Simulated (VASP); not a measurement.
# NaWO3 (P4/mmm) in VASP: further runs

Runs on NaWO3. Level: PBEsol. Tasks: single point.

Everything below comes from runs of VASP 6.6.1. Logs are shortened: lines on timing, memory, paths and dates and some standing lists are left out, and cuts for length are marked.

### 1 The cell of the first run

It takes space group P4/mmm (No. 123, tetragonal). The conventional cell has a = 3.959 Å, b = 3.959 Å, c = 3.642 Å, α = 90.00°, β = 90.00°, γ = 90.00°. Within 3.5 Å of Na (site symmetry 4/mmm) lie 12 O at 2.69 to 2.80 Å and 8 W at 3.34 Å. W (site symmetry 4/mmm) has 6 O at 1.82 to 1.98 Å within 2.4 Å. O (site symmetry 4/mmm) has 2 W at 1.82 Å within 2.4 Å. O (site symmetry mmm) has 2 W at 1.98 Å and 4 Na at 2.69 Å and 8 O at 2.69 to 2.80 Å within 2.8 Å.

### 2 Single point, PBEsol

INCAR reads:

```
SYSTEM = NaWO3
PREC = Accurate
ENCUT = 520
EDIFF = 1E-7
ISMEAR = 0
SIGMA = 0.15
LREAL = .FALSE.
LASPH = .TRUE.
NELM = 80
ALGO = Normal
ISIF = 2
LWAVE = .FALSE.
LCHARG = .TRUE.
GGA = PS
LELF = .TRUE.
LVHAR = .TRUE.
NBANDS = 28
```

KPOINTS reads:

```
Automatic mesh
0
G
  14 14 14
  0 0 0
```

POSCAR reads:

```
NaWO3
1.0
    3.9585073324      0.0000000000      0.0000000000
    0.0000000000      3.9585073324      0.0000000000
    0.0000000000      0.0000000000      3.6418267458
Na W O
1 1 3
Direct
    0.0000000000      0.0000000000      0.0000000000
    0.5000000000      0.5000000000      0.5000000000
    0.5000000000      0.5000000000      0.0000000000
    0.0000000000      0.5000000000      0.5000000000
    0.5000000000      0.0000000000      0.5000000000
```

Potentials or basis: VASP PAW PBE potentials, release 64 (Na_pv, W_sv, O).

Started as:

```bash
cat potpaw_PBE.64/Na_pv/POTCAR potpaw_PBE.64/W_sv/POTCAR potpaw_PBE.64/O/POTCAR > POTCAR
mpirun -np 1 vasp_std > vasp.out
```

OUTCAR:

```text
SYSTEM = NaWO3
   PREC = Accurate
   ENCUT = 520
   EDIFF = 1E-7
   ISMEAR = 0
   LREAL = .FALSE.
   LASPH = .TRUE.
   NELM = 80
   ISIF = 2
   GGA = PS

 ion  position               nearest neighbor table
   1  0.000  0.000  0.000-
   2  0.500  0.500  0.500-   3 1.82   3 1.82   5 1.98   4 1.98   5 1.98   4 1.98
   3  0.500  0.500  0.000-   2 1.82   2 1.82
   4  0.000  0.500  0.500-   2 1.98   2 1.98
   5  0.500  0.000  0.500-   2 1.98   2 1.98

  LATTYP: Found a simple tetragonal cell.
 ALAT       =     3.9585073324
 C/A-ratio  =     0.9200000000

  Lattice vectors:

 A1 = (   3.9585073324,   0.0000000000,   0.0000000000)
 A2 = (   0.0000000000,   3.9585073324,   0.0000000000)
 A3 = (   0.0000000000,   0.0000000000,   3.6418267458)

Analysis of symmetry for initial positions (statically):
=====================================================================
 Subroutine PRICEL returns:
 Original cell was already a primitive cell.

 Routine SETGRP: Setting up the symmetry group for a
 simple tetragonal supercell.

 Subroutine GETGRP returns: Found 16 space group operations
 (whereof 16 operations were pure point group operations)
 out of a pool of 16 trial point group operations.

The static configuration has the point symmetry D_4h.

Analysis of symmetry for dynamics (positions and initial velocities):
=====================================================================
 Subroutine PRICEL returns:
 Original cell was already a primitive cell.

 Routine SETGRP: Setting up the symmetry group for a
 simple tetragonal supercell.

 Subroutine GETGRP returns: Found 16 space group operations
 (whereof 16 operations were pure point group operations)
 out of a pool of 16 trial point group operations.

The dynamic configuration has the point symmetry D_4h.

 Subroutine INISYM returns: Found 16 space group operations
 (whereof 16 operations are pure point group operations),
 and found     1 'primitive' translations

----------------------------------------------------------------------------------------

                                     Primitive cell

  volume of cell :      57.0666

  direct lattice vectors                    reciprocal lattice vectors
     3.958507332  0.000000000  0.000000000     0.252620474  0.000000000  0.000000000
     0.000000000  3.958507332  0.000000000     0.000000000  0.252620474  0.000000000
     0.000000000  0.000000000  3.641826746     0.000000000  0.000000000  0.274587472

  length of vectors
     3.958507332  3.958507332  3.641826746     0.252620474  0.252620474  0.274587472

  position of ions in fractional coordinates (direct lattice)
     0.000000000  0.000000000  0.000000000
     0.500000000  0.500000000  0.500000000
     0.500000000  0.500000000  0.000000000
     0.000000000  0.500000000  0.500000000
     0.500000000  0.000000000  0.500000000

  ion indices of the primitive-cell ions
   primitive index   ion index
                 1           1
                 2           2
                 3           3
                 4           4
                 5           5

----------------------------------------------------------------------------------------

 KPOINTS: Automatic mesh

Automatic generation of k-mesh.
 Grid dimensions read from file:
 generate k-points for:   14   14   14

 Generating k-lattice:

  Cartesian coordinates                     Fractional coordinates (reciprocal lattice)
     0.018044320  0.000000000  0.000000000     0.071428571  0.000000000  0.000000000
     0.000000000  0.018044320  0.000000000     0.000000000  0.071428571  0.000000000
     0.000000000  0.000000000  0.019613391     0.000000000  0.000000000  0.071428571

  Length of vectors
     0.018044320  0.018044320  0.019613391

  Shift w.r.t. Gamma in fractional coordinates (k-lattice)
     0.000000000  0.000000000  0.000000000

 Subroutine IBZKPT returns following result:
 ===========================================

 Found    288 irreducible k-points:

 Following reciprocal coordinates:
            Coordinates               Weight
  0.000000  0.000000  0.000000      1.000000
  0.071429  0.000000  0.000000      4.000000
  0.142857  0.000000  0.000000      4.000000
  0.214286  0.000000  0.000000      4.000000
  0.285714  0.000000  0.000000      4.000000
  0.357143  0.000000  0.000000      4.000000
[... 16 lines left out ...]
  0.285714  0.214286  0.000000      8.000000
  0.357143  0.214286  0.000000      8.000000
 [... further k-points ...]
   k-points           NKPTS =    288   k-points in BZ     NKDIM =    288   number of bands    NBANDS=     28
   number of dos      NEDOS =    301   number of ions     NIONS =      5
   total plane-waves  NPLWV =  25200
   dimension x,y,z NGX =    30 NGY =   30 NGZ =   28
   dimension x,y,z NGXF=    60 NGYF=   60 NGZF=   56
   ions per type =               1   1   3
   NGX,Y,Z   is equivalent  to a cutoff of  12.60, 12.60, 12.78 a.u.
   NGXF,Y,Z  is equivalent  to a cutoff of  25.20, 25.20, 25.56 a.u.
[... 62 lines left out ...]
 cond. band min:       6.2050905392   @ k =   0.2143   0.1429   0.2143
 fundamental gap:      0.0646507709
 Fermi energy:         6.1700190464

 k-point     1 :       0.0000    0.0000    0.0000
  band No.  band energies     occupation
      1     -69.8917      2.00000
      2     -34.4086      2.00000
      3     -34.1379      2.00000
      4     -34.1379      2.00000
      5     -18.2196      2.00000
      6     -18.2196      2.00000
[... 20 lines left out ...]
     27      14.8118      0.00000
     28      17.6970      0.00000

 k-point     2 :       0.0714    0.0000    0.0000
  band No.  band energies     occupation
      1     -69.8917      2.00000
      2     -34.4085      2.00000
      3     -34.1407      2.00000
      4     -34.1378      2.00000
      5     -18.2217      2.00000
      6     -18.2195      2.00000
[... 20 lines left out ...]
     27      14.7971      0.00000
     28      17.4559      0.00000

 k-point     3 :       0.1429    0.0000    0.0000
  band No.  band energies     occupation
      1     -69.8916      2.00000
      2     -34.4082      2.00000
      3     -34.1484      2.00000
      4     -34.1375      2.00000
      5     -18.2276      2.00000
      6     -18.2194      2.00000
[... 20 lines left out ...]
     27      14.9491      0.00000
     28      17.4022      0.00000

 k-point     4 :       0.2143    0.0000    0.0000
  band No.  band energies     occupation
      1     -69.8916      2.00000
      2     -34.4077      2.00000
      3     -34.1596      2.00000
      4     -34.1370      2.00000
      5     -18.2360      2.00000
      6     -18.2192      2.00000
[... 20 lines left out ...]
     27      15.2770      0.00000
     28      17.5462      0.00000

 k-point     5 :       0.2857    0.0000    0.0000
  band No.  band energies     occupation
      1     -69.8915      2.00000
      2     -34.4072      2.00000
      3     -34.1719      2.00000
      4     -34.1364      2.00000
      5     -18.2452      2.00000
      6     -18.2189      2.00000
[... 20 lines left out ...]
     27      15.6825      0.00000
     28      17.5628      0.00000

 k-point     6 :       0.3571    0.0000    0.0000
  band No.  band energies     occupation
      1     -69.8914      2.00000
      2     -34.4068      2.00000
      3     -34.1830      2.00000
      4     -34.1360      2.00000
      5     -18.2534      2.00000
      6     -18.2187      2.00000
[... 463 lines left out ...]
      5     -18.2569      2.00000
      6     -18.2226      2.00000
[... 20 lines left out ...]
     27      16.1371      0.00000
     28      17.7580      0.00000

 k-point    22 :       0.2143    0.2143    0.0000
  band No.  band energies     occupation
      1     -69.8914      2.00000
      2     -34.4068      2.00000
      3     -34.1587      2.00000
      4     -34.1586      2.00000
      5     -18.2366      2.00000
      6     -18.2281      2.00000
[... 20 lines left out ...]
     27      14.8008      0.00000
     28      17.1886      0.00000

 k-point    23 :       0.2857    0.2143    0.0000
  band No.  band energies     occupation
      1     -69.8913      2.00000
      2     -34.4063      2.00000
      3     -34.1709      2.00000
      4     -34.1581      2.00000
      5     -18.2414      2.00000
      6     -18.2288      2.00000
[... 20 lines left out ...]
     27      14.9684      0.00000
     28      17.3771      0.00000

 k-point    24 :       0.3571    0.2143    0.0000
  band No.  band energies     occupation
      1     -69.8913      2.00000
      2     -34.4059      2.00000
      3     -34.1820      2.00000
      4     -34.1576      2.00000
      5     -18.2471      2.00000
      6     -18.2280      2.00000
[... 20 lines left out ...]
     27      15.2705      0.00000
     28      17.6169      0.00000

 [... further k-points ...]

------------------------ aborting loop because EDIFF is reached ----------------------------------------

  FORCE on cell =-STRESS in cart. coord.  units (eV):
  Direction    XX          YY          ZZ          XY          YZ          ZX
  --------------------------------------------------------------------------------------
  -------------------------------------------------------------------------------------
  Total       -1.9144450     -1.9144450     14.0457868      0.0000000     -0.0000000     -0.0000000
  in kB      -53.7491099    -53.7491099    394.3432997      0.0000000     -0.0000000     -0.0000000
  external PRESSURE =      95.6150266 kB  Pullay stress =       0.0000000 kB

 VOLUME and BASIS-vectors are now :
 -----------------------------------------------------------------------------
  energy-cutoff  :      520.00
  volume of cell :       57.07
      direct lattice vectors                 reciprocal lattice vectors
     3.958507332  0.000000000  0.000000000     0.252620474  0.000000000  0.000000000
     0.000000000  3.958507332  0.000000000     0.000000000  0.252620474  0.000000000
     0.000000000  0.000000000  3.641826746     0.000000000  0.000000000  0.274587472

 POSITION                                       TOTAL-FORCE (eV/Angst)
 -----------------------------------------------------------------------------------
      0.00000      0.00000      0.00000         0.000000      0.000000      0.000000
      1.97925      1.97925      1.82091         0.000000      0.000000      0.000000
      1.97925      1.97925      0.00000         0.000000      0.000000      0.000000
      0.00000      1.97925      1.82091         0.000000      0.000000      0.000000
      1.97925      0.00000      1.82091         0.000000      0.000000      0.000000
 -----------------------------------------------------------------------------------
    total drift:                                0.000000      0.000000     -0.000000

  FREE ENERGIE OF THE ION-ELECTRON SYSTEM (eV)
  ---------------------------------------------------
  free  energy   TOTEN  =       -41.1870592163 eV

  energy  without entropy=      -41.1788937297  energy(sigma->0) =      -41.18297647
```

Wall time 5.5 min (1 thread of AMD EPYC 9R14 (Zen 4), shared host); peak memory 0.45 GiB.

Results:

```
Free energy            : -41.1871 eV
Pressure               : 9.6 GPa
Band gap on the k mesh : zero (an odd number of electrons rules out a gap without spin polarisation)
```

Caveat: the stress differs along the axes, from -5 to 39 GPa; the PAW data sets were made with another functional, which shifts forces and pressure a little; spin-orbit coupling is left out, which moves the levels of the heavy elements; an odd number of electrons without spin polarisation forces a metal; a magnetic or distorted state may lie lower.

### 3 Single point, PBEsol

INCAR reads:

```
SYSTEM = NaWO3
PREC = Accurate ; ENCUT = 520
EDIFF = 1E-7 ; ISMEAR = 0
SIGMA = 0.15 ; LREAL = .False.
LASPH = .True. ; NELM = 80
ALGO = Normal ; ISIF = 2
LWAVE = .False. ; LCHARG = .False.
GGA = PS ; NBANDS = 28
```

KPOINTS reads:

```
Automatic mesh
0
Gamma
  14 14 14
  0 0 0
```

POSCAR: that of step 2 with these lines changed.

```diff
@@ -2,5 +2,5 @@
 1.0
-    3.9585073324      0.0000000000      0.0000000000
-    0.0000000000      3.9585073324      0.0000000000
-    0.0000000000      0.0000000000      3.6418267458
+    3.7296078287      0.0000000000      0.0000000000
+    0.0000000000      3.7296078287      0.0000000000
+    0.0000000000      0.0000000000      4.1025686116
 Na W O
```

Potentials or basis: VASP PAW PBE potentials, release 64 (Na_pv, W_sv, O).

Started as:

```bash
cat potpaw_PBE.64/Na_pv/POTCAR potpaw_PBE.64/W_sv/POTCAR potpaw_PBE.64/O/POTCAR > POTCAR
mpirun -np 1 vasp_std > vasp.out
```

Run time: 4.9 min. Hardware: 1 thread of AMD EPYC 9R14 (Zen 4), shared host; peak memory 0.45 GiB.

The run converged. Its results:

```
Free energy            : -41.1443 eV
Pressure               : 10.3 GPa
Band gap on the k mesh : zero (an odd number of electrons rules out a gap without spin polarisation)
```

Stress tensor (GPa, compression positive):
```
 23.41   0.00   0.00
  0.00  23.41   0.00
  0.00   0.00 -15.85
```

Levels at points of the mesh, in eV from the Fermi level:
| k point | band 15 | band 16 | band 17 | band 18 | band 19 | band 20 | band 21 | band 22 | band 23 | band 24 |
| --- | --- | --- | --- | --- | --- | --- | --- | --- | --- | --- |
| (0.00, 0.00, 0.00) | -4.16 | -4.16 | -3.81 | -3.65 | -3.65 | -1.60 | -1.60 | -1.59 | 1.63 | 3.12 |
| (0.50, 0.00, 0.00) | -5.77 | -5.19 | -4.46 | -3.97 | -3.64 | -1.48 | 2.11 | 2.16 | 2.46 | 5.48 |
| (0.50, 0.50, 0.00) | -6.90 | -4.75 | -4.55 | -4.55 | -3.11 | 2.21 | 2.21 | 3.12 | 3.70 | 6.76 |
| (0.00, 0.00, 0.50) | -5.34 | -5.34 | -4.84 | -4.10 | -4.10 | -1.55 | 0.89 | 0.89 | 4.31 | 5.05 |
| (0.50, 0.00, 0.50) | -5.42 | -5.34 | -5.29 | -4.88 | -3.04 | 0.93 | 2.13 | 2.96 | 5.43 | 6.80 |
| (0.50, 0.50, 0.50) | -8.07 | -8.07 | -3.10 | -2.99 | -2.99 | 3.00 | 3.00 | 3.73 | 4.80 | 8.30 |

Caveat: the stress differs along the axes, from -16 to 23 GPa; the PAW data sets were made with another functional, which shifts forces and pressure a little; spin-orbit coupling is left out, which moves the levels of the heavy elements; an odd number of electrons without spin polarisation forces a metal; a magnetic or distorted state may lie lower.

### 4 Single point, PBEsol

INCAR reads:

```
  PREC = Accurate
  ENCUT = 520
  EDIFF = 1E-6
  ISMEAR = 0
  SIGMA = 0.15
  LREAL = False
  LASPH = True
  NELM = 100
  ALGO = Normal
  ISIF = 2
  LWAVE = False
  LCHARG = False
  GGA = PS
  NBANDS = 28
```

KPOINTS reads:

```
regular mesh
0
Gamma
  14 14 14
```

POSCAR: that of step 3 with these lines changed.

```diff
@@ -2,5 +2,5 @@
 1.0
-    3.7296078287      0.0000000000      0.0000000000
-    0.0000000000      3.7296078287      0.0000000000
-    0.0000000000      0.0000000000      4.1025686116
+    4.4445003421      0.0000000000      0.0000000000
+    0.0000000000      4.4445003421      0.0000000000
+    0.0000000000      0.0000000000      2.8889252223
 Na W O
```

Started as:

```bash
cat potpaw_PBE.64/Na_pv/POTCAR potpaw_PBE.64/W_sv/POTCAR potpaw_PBE.64/O/POTCAR > POTCAR
mpirun -np 1 vasp_std > vasp.out
```

Wall time 5.6 min (1 thread of AMD EPYC 9R14 (Zen 4), shared host); peak memory 0.46 GiB.

Results (log left out):

```
Free energy            : -23.7851 eV
Pressure               : 108.8 GPa
Band gap on the k mesh : zero (an odd number of electrons rules out a gap without spin polarisation)
```

Stress tensor (GPa, compression positive):
```
-37.41   0.00   0.00
  0.00 -37.41   0.00
  0.00   0.00 401.27
```

Levels at points of the mesh, in eV from the Fermi level:
```tsv
k point	band 17	band 18	band 19	band 20	band 21	band 22
(0.00, 0.00, 0.00)	-1.90	-1.66	-1.58	-1.25	-1.25	-0.17
(0.50, 0.00, 0.00)	-2.94	-1.75	-1.24	-0.17	0.37	0.40
(0.50, 0.50, 0.00)	-2.95	-2.41	-0.18	0.40	0.40	1.14
(0.00, 0.00, 0.50)	-3.77	-2.72	-2.72	-0.79	1.28	3.46
(0.50, 0.00, 0.50)	-3.80	-3.52	-3.20	0.82	2.14	7.34
(0.50, 0.50, 0.50)	-3.43	-3.43	-2.09	1.56	5.49	5.72
```

Caveat: atoms lie so close that the PAW spheres overlap strongly, which falsifies energies and pressures; the stress differs along the axes, from -37 to 401 GPa; the PAW data sets were made with another functional, which shifts forces and pressure a little; spin-orbit coupling is left out, which moves the levels of the heavy elements; an odd number of electrons without spin polarisation forces a metal; a magnetic or distorted state may lie lower.

### 5 The runs side by side

```tsv
cell	gap on the mesh (eV)	pressure (GPa)
a = 3.959, b = 3.959, c = 3.642 Å, 5 atoms	none	9.6
a = 3.730, b = 3.730, c = 4.103 Å, 5 atoms	none	10.3
a = 4.445, b = 4.445, c = 2.889 Å, 5 atoms	none	108.8
```

Alike in all rows: task single point; level PBEsol; potentials or basis VASP PAW PBE potentials, release 64 (Na_pv, W_sv, O); no spin polarisation; k mesh 14 × 14 × 14; cutoff (eV) 520; smearing gaussian 0.15 eV.

Caveats: the PAW data sets were made with another functional, which shifts forces and pressure a little; spin-orbit coupling is left out, which moves the levels of the heavy elements; an odd number of electrons without spin polarisation forces a metal; a magnetic or distorted state may lie lower; the stress differs along the axes, from -5 to 39 GPa (at least some runs); the stress differs along the axes, from -16 to 23 GPa (at least some runs); atoms lie so close that the PAW spheres overlap strongly, which falsifies energies and pressures (at least some runs).

Total energies depend on the potentials used, so only differences within one code and one set of settings carry meaning.

The gap in the log of VASP goes by the Fermi energy; the results here count the filled bands.